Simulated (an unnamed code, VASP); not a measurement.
# Si2Ni: VASP beside the unnamed code, part 2 of 2

One calculation is typed for both programs; each brings its own data sets. How far apart do they land? The cell is taken from a series of runs on this material, whose earlier steps may have relaxed, scaled, displaced or heated it; both programs get it as it stands.

VASP 6.6.1 and the unnamed code.

So far: The starting structure; VASP: zone-centre phonons, PBEsol.

### Step 3. The unnamed code: zone-centre phonons, PBEsol

Level of this step: the unnamed code beside VASP: Kohn-Sham DFT, plane waves, PBEsol (unnamed code).

The unnamed code runs on its PAW soft_1 files.

The same cell, functional, mesh and smearing now go to the unnamed code, which takes its cutoff from its data sets.

File input.yaml:

```yaml
crystal:
  lattice:
    - [0.0, 2.7405356251, 2.5870019542]
    - [2.7405356251, 0.0, 2.5870019542]
    - [2.7405356251, 2.7405356251, 0.0]
  atoms:
    - { symbol: Si, position: [0.25, 0.25, 0.25] }
    - { symbol: Si, position: [0.75, 0.75, 0.75] }
    - { symbol: Ni, position: [0.0, 0.0, 0.0] }
kpoints:
  mp_grid: { grid: [16, 16, 16] }
hamiltonian:
  xc: pbesol
  pseudopotentials: { kind: paw, paw: { folder: soft_1 }, xc_functional: pbe }
scf:
  occupations: { method: methfessel_paxton, width: 0.2 }
output:
  eigenvalues: true
phonons:
  method: dfpt
```

The run is started by

```console
$ dft run input.yaml --threads 4 --pin off --max-ram 10240MiB --backend cpu --events-out ev --progress --plain --runs-dir out
```

Numbers of over 12 decimals in the logs are rounded to 6 here.

The log of the run:

```text
zone centre: on kpoints.mp_grid the ground state, and the responses unless they are solved on pairs of k-points, stand on 621 of the mesh's 4096 k-points, reduced under 4 symmetry operations, with k and −k counted as one. Each operation leaves every solved displacement unchanged or reverses it
Engine: dft, aarch64-unknown-linux-gnu
Pseudopotentials: kind: paw
Pseudopotential: Si, paw, valence charge 4, recommended cutoff 420 eV (normal), soft_1/Si.paw
Pseudopotential: Ni, paw, valence charge 18, recommended cutoff 420 eV (normal), soft_1/Ni.paw
Functional definition: PBEsol
  exchange = pbesol_x
  correlation = pbesol_c
Crystal: 3 atoms, lattice volume = 38.860 Å³
Basis set: ecut = 420 eV, 757 PW (Γ), exchange–correlation on 54×54×54 points (8 copies of the dense FFT grid, shifted against one another)
Bands: 17, of which v1, the nominal top of the filled ones, is band 13 counted from 1 (12 counted from 0)
Symmetry: 16 space group operations
k-points: 621 of 4096 (irreducible under 4 space group operations, time reversal used)
Non-local potential: Si, projectors of the file, l = 0: 2, l = 1: 2, l = 2: 1
Non-local potential: Ni, projectors of the file, l = 0: 3, l = 1: 2, l = 2: 3, l = 3: 1
PAW form: soft (Blöchl's): semilocal exchange-correlation on the pseudo side does not see the compensation charge
PAW frozen core: Si, regenerated for the run's functional, and the local potential with it (the file was generated under x = pbe(κ = 0.804, μ = 0.219515), c = pbe(β = 0.066725))
PAW frozen core: Ni, regenerated for the run's functional, and the local potential with it (the file was generated under x = pbe(κ = 0.804, μ = 0.219515), c = pbe(β = 0.066725))
PAW one-centre angular grid: Si, 110 points (default); XC on 64 Gauss nodes
PAW one-centre angular grid: Ni, 590 points (default); XC on 64 Gauss nodes
Initial density: superposition of atomic densities (chi_scale 0.1, normalization cell, long waves kept (reshape's long-wave potential 0.00 eV rms))
Initial wavefunctions: pseudopotential atomic-orbital guess
Functional: x = pbesol(κ = 0.804, μ = 0.123457), c = pbesol(β = 0.046)
SCF iter   1: F=—  HF=-7050.155209 eV  |F-HF|=—  |Δ(HF+E_count)|=         —  Δρ=8.34e-2  dr2=3.63e0  ethr=3.10e-3  ⟨swp⟩=5.3  Hψ=53676  notcnv=0
preconditioner: auto → Kerker (q_TF=auto, 2.552 Å⁻¹)  [metal: Δε(μ)=0.011 eV  Ē_g=8.929 eV  σ=0.200 eV  W_gap=0.05  n_scr=14 (ndim 8)  ℏωp=25.3 eV  f_vac=0.000  D(μ)=0.75/eV (n_scr^D=0)]
SCF iter   2: F=—  HF=-7049.653771 eV  |F-HF|=—  |Δ(HF+E_count)|=   5.01e-1  S|Δr|=    0.00e0  Δρ=3.92e-2  dr2=1.06e0  ethr=3.10e-3  ⟨swp⟩=2.1  Hψ=18014  notcnv=0  defer=12
SCF iter   3: F=—  HF=-7049.344894 eV  |F-HF|=—  |Δ(HF+E_count)|=   3.09e-1  S|Δr|=    0.00e0  Δρ=2.33e-2  dr2=2.22e-1  ethr=3.10e-3  ⟨swp⟩=2.8  Hψ=20174  notcnv=0  defer=12
SCF iter   4: F=—  HF=-7049.310623 eV  |F-HF|=—  |Δ(HF+E_count)|=   3.43e-2  S|Δr|=    0.00e0  Δρ=9.40e-3  dr2=2.57e-2  ethr=8.56e-4  ⟨swp⟩=2.0  Hψ=17506  notcnv=0  defer=10
SCF iter   5: F=—  HF=-7049.310255 eV  |F-HF|=—  |Δ(HF+E_count)|=   3.68e-4  S|Δr|=    0.00e0  Δρ=4.36e-3  dr2=6.86e-3  ethr=9.89e-5  ⟨swp⟩=2.1  Hψ=15317  notcnv=0  defer=8
SCF iter   6: F=—  HF=-7049.309900 eV  |F-HF|=—  |Δ(HF+E_count)|=   3.55e-4  S|Δr|=    0.00e0  Δρ=2.12e-3  dr2=1.71e-3  ethr=2.64e-5  ⟨swp⟩=1.0  Hψ=10549  notcnv=0  defer=8
SCF iter   7: F=—  HF=-7049.309749 eV  |F-HF|=—  |Δ(HF+E_count)|=   1.51e-4  S|Δr|=    0.00e0  Δρ=2.77e-4  dr2=3.47e-5  ethr=6.56e-6  ⟨swp⟩=1.0  Hψ=10673  notcnv=0  defer=8
SCF iter   8: F=—  HF=-7049.309752 eV  |F-HF|=—  |Δ(HF+E_count)|=   2.91e-6  S|Δr|=    0.00e0  Δρ=2.70e-5  dr2=3.37e-7  ethr=1.33e-7  ⟨swp⟩=2.4  Hψ=15337  notcnv=0  defer=8
SCF iter   9: F=—  HF=-7049.309766 eV  |F-HF|=—  |Δ(HF+E_count)|=   1.40e-5  S|Δr|=    0.00e0  Δρ=5.47e-6  dr2=7.89e-9  ethr=1.30e-9  ⟨swp⟩=2.0  Hψ=16324  notcnv=0  defer=8
SCF iter  10: F=—  HF=-7049.309766 eV  |F-HF|=—  |Δ(HF+E_count)|=  9.82e-11  S|Δr|=    0.00e0  Δρ=1.04e-6  dr2=2.65e-10  ethr=3.03e-11  ⟨swp⟩=2.5  Hψ=17873  notcnv=0  defer=8
SCF iter  11: F=—  HF=-7049.309766 eV  |F-HF|=—  |Δ(HF+E_count)|=  1.50e-10  S|Δr|=    0.00e0  Δρ=2.84e-7  dr2=3.13e-11  ethr=1.02e-12  ⟨swp⟩=2.2  Hψ=16984  notcnv=0  defer=8
SCF iter  12: F=-7049.309766 eV  HF=-7049.309766 eV  |F-HF|=1.82e-12  |Δ(HF+E_count)|=    0.00e0  S|Δr|=    0.00e0  Δρ=5.90e-8  dr2=1.07e-12  ethr=1.00e-12  ⟨swp⟩=5.6  Hψ=45954  notcnv=0
the search or the solves at the SCF's close seem to have found levels that the self-consistency loop had missed (the run counts 1). By its estimate they hold under 1e-12 electrons; where the run keeps them, the occupations were computed again with them
SCF 1 converged in 12 iterations: F = -7049.309766 eV  dr2 = 1.07e-12
  greatest PAW one-centre occupation: 1.000 electrons in one spin orbital (limit 2), on the Ni atom at site 2 (counted from 0), in its partial waves of l = 1
DFPT response loops at Γ: preconditioner auto → Kerker (q_TF=auto, 2.552 Å⁻¹) (partly filled bands, converged f_vac=0.000); β = 1.00, the filter's whole step (`scf.mixing.beta` (0.50) is not read by the response loops under this deck's `scf.mixing.preconditioner`; to damp them name `kerker` or `kerker_dos`, under which they read `scf.mixing.beta`, and type it under 1.00, their step now; both keys bind the ground state too); Broyden in place of MSR1
SCF converged after 12 iterations
Stability not checked: this state was not tested for a lower state beside it, because cold or Methfessel-Paxton smearing, or corrected tetrahedra, fill the levels in a way that the test cannot read (fill_not_monotonic; see scf.lower_state_search)
Free energy (F): -7049.309766 eV
Harris-Foulkes:  -7049.309766 eV  (|F-HF|=1.82e-12)
Internal energy: -7049.309695 eV  (E = F + TS)
E sigma→0 (E₀):  -7049.309748 eV
Entropy (-TS):   -0.000071 eV (-0.024 meV/atom)
Fermi energy:    13.384097 eV
--- Per-component energies (eV) ---
  E_band       = -342.110493
  E_kinetic    = 430.584022
  E_local      = -4183.582794  (includes V_loc(G=0)·N_el)
  E_nonlocal   = -75.339837
  E_hartree    = 2164.170313
  E_xc         = -228.753883
  E_vxc        = -247.370363  (∫ρ·V_xc dr)
  E_paw        = -2614.271466  (= ΣΔE_a)
  E_vpaw       = -594.743162  (= ΣTr[D̂ρ^β])
  E_aug_tail   = 0.000946  (compensation charges beyond the density's cutoff)
  E_ewald      = -2542.377407
  E_core_change = 0.260411  (= ΣΔE_core)
  E_smearing   = -0.000071  (= −TS)
  E_closure    = 0.000000  (closes the sum)
  Σ components = -7049.309766   (vs F -7049.309766, Δ=0.00e0)
--- Band table (eV; the first three rows and the last of 621) ---
  k-point 0: bands = [... 9 lower, 9.8683, 13.2581, 14.6507, 15.3781, 15.3781, 15.3902, 15.3902, 15.9834]
  k-point 1: bands = [... 9 lower, 9.8562, 13.1556, 14.1989, 14.7845, 14.7889, 15.9088, 15.9662, 16.6706]
  k-point 2: bands = [... 9 lower, 9.8247, 12.5047, 14.0312, 14.2061, 14.2793, 16.2308, 16.2545, 17.2198]
  k-point 620: bands = [... 9 lower, 9.7175, 9.7175, 9.9641, 10.1958, 12.7561, 14.4785, 21.2326, 21.6560]
--- Phonons (Γ-DFPT): 4 representative perturbations + reference, on 621 of 4096 k-points (Σ response iterations 12) ---
  k mesh reduced under 4 symmetry operations, with k and −k counted as one. Each operation leaves every solved displacement unchanged or reverses it
  ASR residual: 3.293e-5 → 0.000e0 eV/Å²; symmetrization residual: 7.994e-7 eV/Å²
  ASR residual per site (eV/Å²): 3.75e-6 3.75e-6 3.29e-5
  Γ frequencies (cm⁻¹): 0.00 0.00 0.00 308.99 313.50 313.50 316.66 316.66 386.38
  non-analytic LO–TO correction: not included (Born effective charges unavailable; polar crystals: no LO–TO splitting at Γ)
```

Run time: 42 s. Hardware: 4 threads of Arm Neoverse V2, shared host; peak memory 1.4 GiB.

### Step 4. Differences

Known differences besides the potentials themselves: the data sets hold 26 valence electrons in the unnamed code (on its PAW soft_1 files) and 18 in VASP; the cutoff is 420 eV in the unnamed code and 600 eV in VASP; the unnamed code makes its cores anew for this functional, VASP keeps those of its PBE data sets. Total energies have different zeros and are not compared.

The two programs side by side:

| quantity | unnamed code | VASP | difference |
| --- | --- | --- | --- |
| optical mode 1 (cm⁻¹) | 309.0 | 309.5 | -0.17 % |
| optical mode 2 to 3 (cm⁻¹) | 313.5 | 312.7 | +0.25 % |
| optical mode 4 to 5 (cm⁻¹) | 316.7 | 317.7 | -0.33 % |
| optical mode 6 (cm⁻¹) | 386.4 | 386.2 | +0.04 % |

Modes are paired by rising frequency, not by their patterns, so a pair may set unlike modes beside each other; they are those without the splitting of longitudinal modes.

### Step 5. Summary of results

```json
{
  "r.m.s. difference of the optical zone-centre modes, each program's sorted by frequency (zone-centre phonons, PBEsol)": "0.79 cm⁻¹"
}
```

What this shows: The r.m.s. difference of the optical zone-centre modes, each program's sorted by frequency is 0.79 cm⁻¹ (zone-centre phonons, PBEsol). The data sets hold unlike numbers of valence electrons (26 in the unnamed code and 18 in VASP), so part of the differences may come from the potentials. How closely two codes agree says nothing of how well the functional describes the real material.

[Lines on the potential files, build, host, timing and source positions are cut from VASP's logs without a mark.]

[Logs are printed without paths, hosts, clocks, repeated set-up lines and the standing remarks that a program may print on its own settings, such as how far it seeks lower states.]

[Hosts, paths, dates, database ids (printed as entryN), source tags and the programs' standing remarks are cut or masked in the printed files.]

[VASP runs that did not converge can be left out without a line of their own.]
